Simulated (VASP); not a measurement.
VASP 6.6.1 run: CsGeBr3

INCAR

```
PREC = Accurate
LREAL = .FALSE.
ISIF = 2
LCHARG = .FALSE.
IBRION = -1
GGA = PE
NBANDS = 30
LWAVE = .FALSE.
ISMEAR = -1
LASPH = .TRUE.
NELM = 120
NELMIN = 8
ENCUT = 520
NSW = 0
EDIFF = 1E-7
SIGMA = 0.02
```

KPOINTS

```
KPOINTS created by Atomic Simulation Environment
0
Gamma
4 4 4
0 0 0
```

POSCAR

```
Cs Ge Br
 1.0000000000000000
     3.8758336206895962    2.2377135842226736    3.3040937432112876
    -3.8758336206895962    2.2377135842226736    3.3040937432112876
     0.0000000000000000   -4.4754271684953473    3.3040937431774249
 Cs  Ge  Br
   1   1   3
Cartesian
 -0.0000000000000000 -0.0000000000001276  0.0252918946010652
  0.0000000000000001 -0.0000000000239119  4.7403811243158911
 -1.8782172591346169 -1.0843892401752597  3.4270566291998108
  0.0000000000000001  2.1687784802986574  3.4270566292162208
  1.8782172591346171 -1.0843892401752597  3.4270566291998108
```

The recommended PBE PAW datasets give the neutral cell 44 valence electrons.

Command

```
mpirun -np 1 vasp_std
```

OSZICAR

```
N       E                     dE             d eps       ncg     rms          rms(c)
DAV:   1     0.382073778813E+03    0.38207E+03   -0.19515E+04  1020   0.192E+03
DAV:   2     0.390943163129E+02   -0.34298E+03   -0.32674E+03   928   0.529E+02
DAV:   3    -0.137252895813E+02   -0.52820E+02   -0.52406E+02   904   0.136E+02
DAV:   4    -0.161322651213E+02   -0.24070E+01   -0.24023E+01   994   0.367E+01
DAV:   5    -0.161805166811E+02   -0.48252E-01   -0.48241E-01   960   0.475E+00    0.574E+00
DAV:   6    -0.158686437424E+02    0.31187E+00   -0.53266E-01  1200   0.439E+00    0.350E+00
DAV:   7    -0.158526272539E+02    0.16016E-01   -0.25709E-01   970   0.223E+00    0.110E+00
DAV:   8    -0.158570596392E+02   -0.44324E-02   -0.30770E-02   972   0.137E+00    0.165E-01
DAV:   9    -0.158575380147E+02   -0.47838E-03   -0.23562E-03  1036   0.438E-01    0.753E-02
DAV:  10    -0.158578385643E+02   -0.30055E-03   -0.44438E-04   952   0.129E-01    0.379E-02
DAV:  11    -0.158579002739E+02   -0.61710E-04   -0.91478E-05   976   0.719E-02    0.868E-03
DAV:  12    -0.158579024577E+02   -0.21838E-05   -0.92209E-06  1020   0.180E-02    0.470E-03
DAV:  13    -0.158579030472E+02   -0.58950E-06   -0.18323E-06   888   0.725E-03    0.945E-04
DAV:  14    -0.158579030443E+02    0.28822E-08   -0.89919E-08   722   0.314E-03
   1 F= -.15857903E+02 E0= -.15857903E+02  d E =-.436629E-11
```

Standard output (part)

```
POSCAR found type information on POSCAR CsGeBr
 POSCAR found :  3 types and       5 ions
 LDA part: xc-table for (Slater+PW92), standard interpolation
 POSCAR, INCAR and KPOINTS ok, starting setup
 WAVECAR not read
 entering main loop
```

From OUTCAR

```
k-points           NKPTS =     13   k-points in BZ     NKDIM =     13   number of bands    NBANDS=     30

   NELECT =      44.0000    total number of electrons

   dimension x,y,z NGX =    42 NGY =   42 NGZ =   42
   dimension x,y,z NGXF=    84 NGYF=   84 NGZF=   84

  energy-cutoff  :      520.00
  volume of cell :      171.94
      direct lattice vectors                 reciprocal lattice vectors
     3.875833621  2.237713584  3.304093743     0.129004506  0.074480786  0.100884950
    -3.875833621  2.237713584  3.304093743    -0.129004506  0.074480786  0.100884950
     0.000000000 -4.475427168  3.304093743     0.000000000 -0.148961572  0.100884950

 k-points in reciprocal lattice and weights: KPOINTS created by Atomic Simulation Env
   0.00000000  0.00000000  0.00000000       0.016
   0.25000000  0.00000000 -0.00000000       0.094
   0.50000000  0.00000000 -0.00000000       0.047
   0.25000000  0.25000000 -0.00000000       0.094
   0.50000000  0.25000000 -0.00000000       0.188
  -0.25000000  0.25000000  0.00000000       0.094
   0.50000000  0.50000000 -0.00000000       0.047
   0.25000000  0.25000000  0.25000000       0.031
   ...

 E-fermi :   2.4896

 k-point     1 :       0.0000    0.0000    0.0000
  band No.  band energies     occupation
      1     -23.1206      2.00000
      2     -23.1206      2.00000
      3     -23.0978      2.00000
      4     -23.0978      2.00000
      5     -23.0862      2.00000
      6     -19.6475      2.00000
      7     -13.7323      2.00000
      8     -12.9455      2.00000
      9     -12.9455      2.00000
     10      -6.5012      2.00000
     11      -6.5012      2.00000
     12      -6.4913      2.00000
     13      -5.4595      2.00000
     14      -3.2155      2.00000
     15      -3.2155      2.00000
     16      -2.6891      2.00000
     17      -0.8122      2.00000
     18      -0.8122      2.00000
     19      -0.6439      2.00000
     20      -0.5045      2.00000
     21      -0.4660      2.00000
     22      -0.4660      2.00000
     23       4.8994      0.00000
     24       5.6041      0.00000
     25       5.6041      0.00000
     26       5.9191      0.00000
     27       6.1951      0.00000
     28       6.1951      0.00000
     29       7.5387      0.00000
     30       7.5547      0.00000

 k-point     2 :       0.2500    0.0000   -0.0000
  band No.  band energies     occupation
      1     -23.1206      2.00000
      2     -23.1201      2.00000
      3     -23.0979      2.00000
      4     -23.0977      2.00000
      5     -23.0862      2.00000
      6     -19.6459      2.00000
      7     -13.6606      2.00000
      8     -13.0316      2.00000
      9     -12.9436      2.00000
     10      -6.4849      2.00000
     11      -6.4809      2.00000
     12      -6.4703      2.00000
     13      -5.8474      2.00000
     14      -3.1746      2.00000
     15      -3.1654      2.00000
     16      -1.9651      2.00000
     17      -0.9344      2.00000
     18      -0.8794      2.00000
     19      -0.7425      2.00000
     20      -0.7025      2.00000
     21      -0.5548      2.00000
     22      -0.3699      2.00000
     23       5.5122      0.00000
     24       5.6213      0.00000
     25       6.0785      0.00000
     26       6.1404      0.00000
     27       6.2602      0.00000
     28       6.7095      0.00000
     29       6.9194      0.00000
     30       7.5537      0.00000

 ...

  Total        2.3452669      2.3452669      2.0277946      0.0000000      0.0000000      0.0000000
  in kB       21.8539338     21.8539338     18.8956271      0.0000000      0.0000000      0.0000000
  external PRESSURE =      20.8678316 kB  Pullay stress =       0.0000000 kB

 POSITION                                       TOTAL-FORCE (eV/Angst)
 -----------------------------------------------------------------------------------
      0.00000     -0.00000      0.02529         0.000000      0.000000     -0.002622
      0.00000     -0.00000      4.74038         0.000000     -0.000000      0.264832
     -1.87822     -1.08439      3.42706        -0.143823     -0.083036     -0.087403
      0.00000      2.16878      3.42706         0.000000      0.166072     -0.087403
      1.87822     -1.08439      3.42706         0.143823     -0.083036     -0.087403
 -----------------------------------------------------------------------------------
    total drift:                               -0.000000     -0.000006      0.000441

  FREE ENERGIE OF THE ION-ELECTRON SYSTEM (eV)
  ---------------------------------------------------
  free  energy   TOTEN  =       -15.8579030443 eV

  energy  without entropy=      -15.8579030443  energy(sigma->0) =      -15.85790304
```

It converged. Results: gap between bands v and c on the k mesh 0.91 eV; least direct gap on the k mesh 0.91 eV; pressure 2.1 GPa; largest force 0.26 eV/Å. Band v is the last that the valence electrons fill when counted band by band, and c is the next.

On sound settings PBE gives a gap of 0.91 eV on its mesh and a pressure of 2.1 GPa for the intended cell.

The run took about 53 s on one core of a shared host (Intel Xeon Platinum 8488C) and held 0.28 GiB at most.
